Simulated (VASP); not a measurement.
# K3Na (Fm-3m) in VASP: further runs

The runs below take K3Na through single point, with r2SCAN.

Program: VASP 6.6.1. These are calculated values, not measurements. Logs are shortened: lines on timing, memory, paths and dates and some standing lists are left out, and cuts for length are marked.

**1. The cell of the first run**

The structure is cubic, space group Fm-3m (No. 225). The conventional cell has a = 9.938 Å, b = 9.938 Å, c = 9.938 Å, α = 90.00°, β = 90.00°, γ = 90.00°. Within 5.6 Å of K (site symmetry -43m) lie 10 K at 4.30 to 4.97 Å and 4 Na at 4.30 Å. Within 5.6 Å of K (site symmetry m-3m) lie 8 K at 4.30 Å and 6 Na at 4.97 Å. Na (site symmetry m-3m) has 14 K at 4.30 to 4.97 Å within 5.6 Å.

**2. Single point, r2SCAN**

The input, POSCAR:

```
K3Na
1.0
    0.0000000000      4.9691366578      4.9691366578
    4.9691366578      0.0000000000      4.9691366578
    4.9691366578      4.9691366578      0.0000000000
K Na
3 1
Direct
    0.2500000000      0.2500000000      0.2500000000
    0.7500000000      0.7500000000      0.7500000000
    0.5000000000      0.5000000000      0.5000000000
    0.0000000000      0.0000000000      0.0000000000
```

The input, INCAR.step1:

```
SYSTEM = K3Na
  PREC = Accurate
  ENCUT = 520
  ISMEAR = 1
  SIGMA = 0.1
  LREAL = .False.
  LASPH = .True.
  NELM = 60
  NBANDS = 25
  GGA = PE
  ALGO = Normal
  EDIFF = 1E-4
  LWAVE = .True.
  LCHARG = .False.
```

The input, INCAR.step2:

```
SYSTEM = K3Na
  PREC = Accurate
  ENCUT = 520
  EDIFF = 1E-6
  ISMEAR = 1
  SIGMA = 0.1
  LREAL = .False.
  LASPH = .True.
  NELM = 60
  ALGO = Normal
  ISIF = 2
  LWAVE = .False.
  LCHARG = .False.
  METAGGA = R2SCAN
  LMIXTAU = .True.
  NBANDS = 25
  ISTART = 1
```

The input, KPOINTS:

```
regular mesh
0
Gamma
  4 4 4
  0 0 0
```

Potentials or basis: VASP PAW PBE potentials, release 64 (K_sv, Na_pv).

Command:

```sh
$ cat potpaw_PBE.64/K_sv/POTCAR potpaw_PBE.64/Na_pv/POTCAR > POTCAR
$ cp INCAR.step1 INCAR
$ mpirun -np 1 vasp_std > vasp.out
$ cp INCAR.step2 INCAR
$ mpirun -np 1 vasp_std > vasp.out
```

OUTCAR:

```text
SYSTEM = K3Na
   PREC = Accurate
   ENCUT = 520
   EDIFF = 1E-6
   ISMEAR = 1
   LREAL = .False.
   LASPH = .True.
   NELM = 60
   ISIF = 2
   METAGGA = R2SCAN
   ISTART = 1

 ion  position               nearest neighbor table
   1  0.250  0.250  0.250-
   2  0.750  0.750  0.750-
   3  0.500  0.500  0.500-
   4  0.000  0.000  0.000-

  LATTYP: Found a face centered cubic cell.
 ALAT       =     9.9382733156

  Lattice vectors:

 A1 = (   0.0000000000,   4.9691366578,   4.9691366578)
 A2 = (   4.9691366578,   0.0000000000,   4.9691366578)
 A3 = (   4.9691366578,   4.9691366578,   0.0000000000)

Analysis of symmetry for initial positions (statically):
=====================================================================
 Subroutine PRICEL returns:
 Original cell was already a primitive cell.

 Routine SETGRP: Setting up the symmetry group for a
 face centered cubic supercell.

 Subroutine GETGRP returns: Found 48 space group operations
 (whereof 48 operations were pure point group operations)
 out of a pool of 48 trial point group operations.

The static configuration has the point symmetry O_h .

Analysis of symmetry for dynamics (positions and initial velocities):
=====================================================================
 Subroutine PRICEL returns:
 Original cell was already a primitive cell.

 Routine SETGRP: Setting up the symmetry group for a
 face centered cubic supercell.

 Subroutine GETGRP returns: Found 48 space group operations
 (whereof 48 operations were pure point group operations)
 out of a pool of 48 trial point group operations.

The dynamic configuration has the point symmetry O_h .

 Subroutine INISYM returns: Found 48 space group operations
 (whereof 48 operations are pure point group operations),
 and found     1 'primitive' translations

----------------------------------------------------------------------------------------

                                     Primitive cell

  volume of cell :     245.3990

  direct lattice vectors                    reciprocal lattice vectors
     0.000000000  4.969136658  4.969136658    -0.100621101  0.100621101  0.100621101
     4.969136658  0.000000000  4.969136658     0.100621101 -0.100621101  0.100621101
     4.969136658  4.969136658  0.000000000     0.100621101  0.100621101 -0.100621101

  length of vectors
     7.027420455  7.027420455  7.027420455     0.174280859  0.174280859  0.174280859

  position of ions in fractional coordinates (direct lattice)
     0.250000000  0.250000000  0.250000000
     0.750000000  0.750000000  0.750000000
     0.500000000  0.500000000  0.500000000
     0.000000000  0.000000000  0.000000000

  ion indices of the primitive-cell ions
   primitive index   ion index
                 1           1
                 2           2
                 3           3
                 4           4

----------------------------------------------------------------------------------------

 KPOINTS: regular mesh

Automatic generation of k-mesh.
 Grid dimensions read from file:
 generate k-points for:    4    4    4

 Generating k-lattice:

  Cartesian coordinates                     Fractional coordinates (reciprocal lattice)
    -0.025155275  0.025155275  0.025155275     0.250000000  0.000000000  0.000000000
     0.025155275 -0.025155275  0.025155275     0.000000000  0.250000000  0.000000000
     0.025155275  0.025155275 -0.025155275     0.000000000  0.000000000  0.250000000

  Length of vectors
     0.043570215  0.043570215  0.043570215

  Shift w.r.t. Gamma in fractional coordinates (k-lattice)
     0.000000000  0.000000000  0.000000000

 Subroutine IBZKPT returns following result:
 ===========================================

 Found      8 irreducible k-points:

 Following reciprocal coordinates:
            Coordinates               Weight
  0.000000  0.000000  0.000000      1.000000
  0.250000  0.000000  0.000000      8.000000
  0.500000  0.000000  0.000000      4.000000
  0.250000  0.250000  0.000000      6.000000
  0.500000  0.250000  0.000000     24.000000
 -0.250000  0.250000  0.000000     12.000000
  0.500000  0.500000  0.000000      3.000000
 -0.250000  0.500000  0.250000      6.000000
   k-points           NKPTS =      8   k-points in BZ     NKDIM =      8   number of bands    NBANDS=     25
   number of dos      NEDOS =    301   number of ions     NIONS =      4
   total plane-waves  NPLWV = 157464
   dimension x,y,z NGX =    54 NGY =   54 NGZ =   54
   dimension x,y,z NGXF=   108 NGYF=  108 NGZF=  108
   ions per type =               3   1
   NGX,Y,Z   is equivalent  to a cutoff of  12.77, 12.77, 12.77 a.u.
   NGXF,Y,Z  is equivalent  to a cutoff of  25.55, 25.55, 25.55 a.u.
 SYSTEM =  K3Na
   PREC   = accura    normal or accurate (medium, high low for compatibility)
   ISTART =      1    job   : 0-new  1-cont  2-samecut
   ICHARG =      0    charge: 1-file 2-atom 10-const
   ISPIN  =      1    spin polarized calculation?
   LNONCOLLINEAR =      F non collinear calculations
   LSORBIT =      F    spin-orbit coupling
   LASPH  =      T    aspherical Exc in radial PAW
   ENCUT  =  520.0 eV  38.22 Ry    6.18 a.u.  13.07 13.07 13.07*2*pi/ulx,y,z
   NELM   =     60;   NELMIN=  2; NELMDL=  0     # of ELM steps
   EDIFF  = 0.1E-05   stopping-criterion for ELM
   LREAL  =      F    real-space projection
   EDIFFG = 0.1E-04   stopping-criterion for IOM
   NSW    =      0    number of steps for IOM
   IBRION =     -1    ionic relax: 0-MD 1-quasi-New 2-CG
   NFREE  =      0    steps in history (QN), initial steepest desc. (CG)
   ISIF   =      2    stress and relaxation
   ISYM   =      2    0-nonsym 1-usesym 2-fastsym
   POTIM  = 0.5000    time-step for ionic-motion
   TEBEG  =    0.0;   TEEND  =   0.0 temperature during run
   PSTRESS=    0.0 pullay stress
   NELECT =      34.0000    total number of electrons
   NUPDOWN=      -1.0000    fix difference up-down
   EMIN   =  10.00;   EMAX   =-10.00  energy-range for DOS
   EFERMI =   0.00;   METHOD = LEGACY
   ISMEAR =     1;   SIGMA  =   0.10  broadening in eV -4-tet -1-fermi 0-gaus
   EFERMI_NEDOS =   21; number of points for ismear=-14 and -15
   IALGO  =     38    algorithm
   IMIX   =      4    mixing-type and parameters
     AMIX     =   0.40;   BMIX     =  1.00
     AMIX_MAG =   1.60;   BMIX_MAG =  1.00
  volume/ion in A,a.u.               =      61.35       414.01
  Fermi-wavevector in a.u.,A,eV,Ry     =   0.847117  1.600820  9.763645  0.717608
  Thomas-Fermi vector in A             =   1.962572
   LORBIT       =      0    0 simple, 1 ext, 2 COOP (PROOUT), +10 PAW based schemes
   METAGGA = R2SCAN    functional components
   LHFCALC =     F    Hartree Fock is set to
   AEXX    =    0.0000 exact exchange contribution
   IVDW    =     0    specifies the selected vdW correction
   LEPSILON=     F    determine dielectric tensor
   LRPA    =     F    only Hartree local field effects (RPA)
 non-spin polarized calculation
 Methfessel and Paxton  Order N= 1 SIGMA  =   0.10
  energy-cutoff  :      520.00
  volume of cell :      245.40
 maximum number of plane-waves:      6652
 NGX is ok and might be reduce to    54
   NGX = 27   NGY = 27   NGZ = 27

 number of electron      34.0000004 magnetization

 Free energy of the ion-electron system (eV)
  ---------------------------------------------------
  ext. energy  EPLUGINS =         0.00000000
  ---------------------------------------------------
  free energy    TOTEN  =       -21.50459777 eV

  energy without entropy =      -21.50431158  energy(sigma->0) =      -21.50450237

 E-fermi :   0.1162     XC(G=0):  -6.1907

 val. band max:       -0.0651982423   @ k =  -0.2500   0.2500   0.0000
 cond. band min:       0.1446672198   @ k =  -0.2500   0.2500   0.0000
 fundamental gap:      0.2098654621
 Fermi energy:         0.1161970342

 k-point     1 :       0.0000    0.0000    0.0000
  band No.  band energies     occupation
      1     -33.5969      2.00000
      2     -33.4616      2.00000
      3     -33.4600      2.00000
      4     -26.1321      2.00000
      5     -26.1318      2.00000
      6     -26.1318      2.00000
[... 17 lines left out ...]
     24       2.1755      0.00000
     25       3.3974      0.00000

 k-point     2 :       0.2500    0.0000    0.0000
  band No.  band energies     occupation
      1     -33.5968      2.00000
      2     -33.4614      2.00000
      3     -33.4602      2.00000
      4     -26.1321      2.00000
      5     -26.1318      2.00000
      6     -26.1318      2.00000
[... 17 lines left out ...]
     24       2.6239      0.00000
     25       3.4176      0.00000

 k-point     3 :       0.5000    0.0000    0.0000
  band No.  band energies     occupation
      1     -33.5967      2.00000
      2     -33.4609      2.00000
      3     -33.4608      2.00000
      4     -26.1321      2.00000
      5     -26.1318      2.00000
      6     -26.1318      2.00000
[... 17 lines left out ...]
     24       3.3451      0.00000
     25       3.3452      0.00000

 k-point     4 :       0.2500    0.2500    0.0000
  band No.  band energies     occupation
      1     -33.5968      2.00000
      2     -33.4614      2.00000
      3     -33.4603      2.00000
      4     -26.1321      2.00000
      5     -26.1318      2.00000
      6     -26.1318      2.00000
[... 17 lines left out ...]
     24       3.1134      0.00000
     25       4.2123      0.00000

 k-point     5 :       0.5000    0.2500    0.0000
  band No.  band energies     occupation
      1     -33.5967      2.00000
      2     -33.4611      2.00000
      3     -33.4607      2.00000
      4     -26.1321      2.00000
      5     -26.1318      2.00000
      6     -26.1318      2.00000
[... 17 lines left out ...]
     24       3.5033      0.00000
     25       3.5364      0.00000

 k-point     6 :      -0.2500    0.2500    0.0000
  band No.  band energies     occupation
      1     -33.5967      2.00000
      2     -33.4611      2.00000
      3     -33.4606      2.00000
      4     -26.1321      2.00000
      5     -26.1318      2.00000
      6     -26.1318      2.00000
[... 17 lines left out ...]
     24       3.1073      0.00000
     25       3.7038      0.00000

 k-point     7 :       0.5000    0.5000    0.0000
  band No.  band energies     occupation
      1     -33.5967      2.00000
      2     -33.4612      2.00000
      3     -33.4606      2.00000
      4     -26.1321      2.00000
      5     -26.1318      2.00000
      6     -26.1318      2.00000
[... 17 lines left out ...]
     24       3.8875      0.00000
     25       3.8875      0.00000

 k-point     8 :      -0.2500    0.5000    0.2500
  band No.  band energies     occupation
      1     -33.5967      2.00000
      2     -33.4609      2.00000
      3     -33.4609      2.00000
      4     -26.1321      2.00000
      5     -26.1318      2.00000
      6     -26.1318      2.00000
[... 17 lines left out ...]
     24       3.9458      0.00000
     25       4.1367      0.00000

------------------------ aborting loop because EDIFF is reached ----------------------------------------

  FORCE on cell =-STRESS in cart. coord.  units (eV):
  Direction    XX          YY          ZZ          XY          YZ          ZX
  --------------------------------------------------------------------------------------
  -------------------------------------------------------------------------------------
  Total        0.3641993      0.3641993      0.3641993      0.0000000      0.0000000     -0.0000000
  in kB        2.3778084      2.3778084      2.3778084      0.0000000      0.0000000     -0.0000000
  external PRESSURE =       2.3778084 kB  Pullay stress =       0.0000000 kB

 VOLUME and BASIS-vectors are now :
 -----------------------------------------------------------------------------
  energy-cutoff  :      520.00
  volume of cell :      245.40
      direct lattice vectors                 reciprocal lattice vectors
     0.000000000  4.969136658  4.969136658    -0.100621101  0.100621101  0.100621101
     4.969136658  0.000000000  4.969136658     0.100621101 -0.100621101  0.100621101
     4.969136658  4.969136658  0.000000000     0.100621101  0.100621101 -0.100621101

 POSITION                                       TOTAL-FORCE (eV/Angst)
 -----------------------------------------------------------------------------------
      2.48457      2.48457      2.48457         0.000000     -0.000000     -0.000000
      7.45370      7.45370      7.45370         0.000000      0.000000      0.000000
      4.96914      4.96914      4.96914        -0.000000     -0.000000      0.000000
      0.00000      0.00000      0.00000        -0.000000     -0.000000      0.000000
 -----------------------------------------------------------------------------------
    total drift:                                0.000000      0.000000      0.000000

  FREE ENERGIE OF THE ION-ELECTRON SYSTEM (eV)
  ---------------------------------------------------
  free  energy   TOTEN  =       -21.5045977657 eV

  energy  without entropy=      -21.5043115838  energy(sigma->0) =      -21.50450237
```

Run time: 2.6 min. Hardware: 1 thread of Intel Xeon 6975P-C (Granite Rapids), shared host; peak memory 0.43 GiB.

Results:

```yaml
Free_energy: -21.5046 eV
Pressure: 0.2 GPa
Band_gap_on_the_k_mesh: zero (band 17 reaches 1.57 eV, above the bottom of band 18 at -0.25 eV)
```

Caveat: the PAW data sets were made with another functional, which shifts forces and pressure a little.

[end of part 1 of 2]
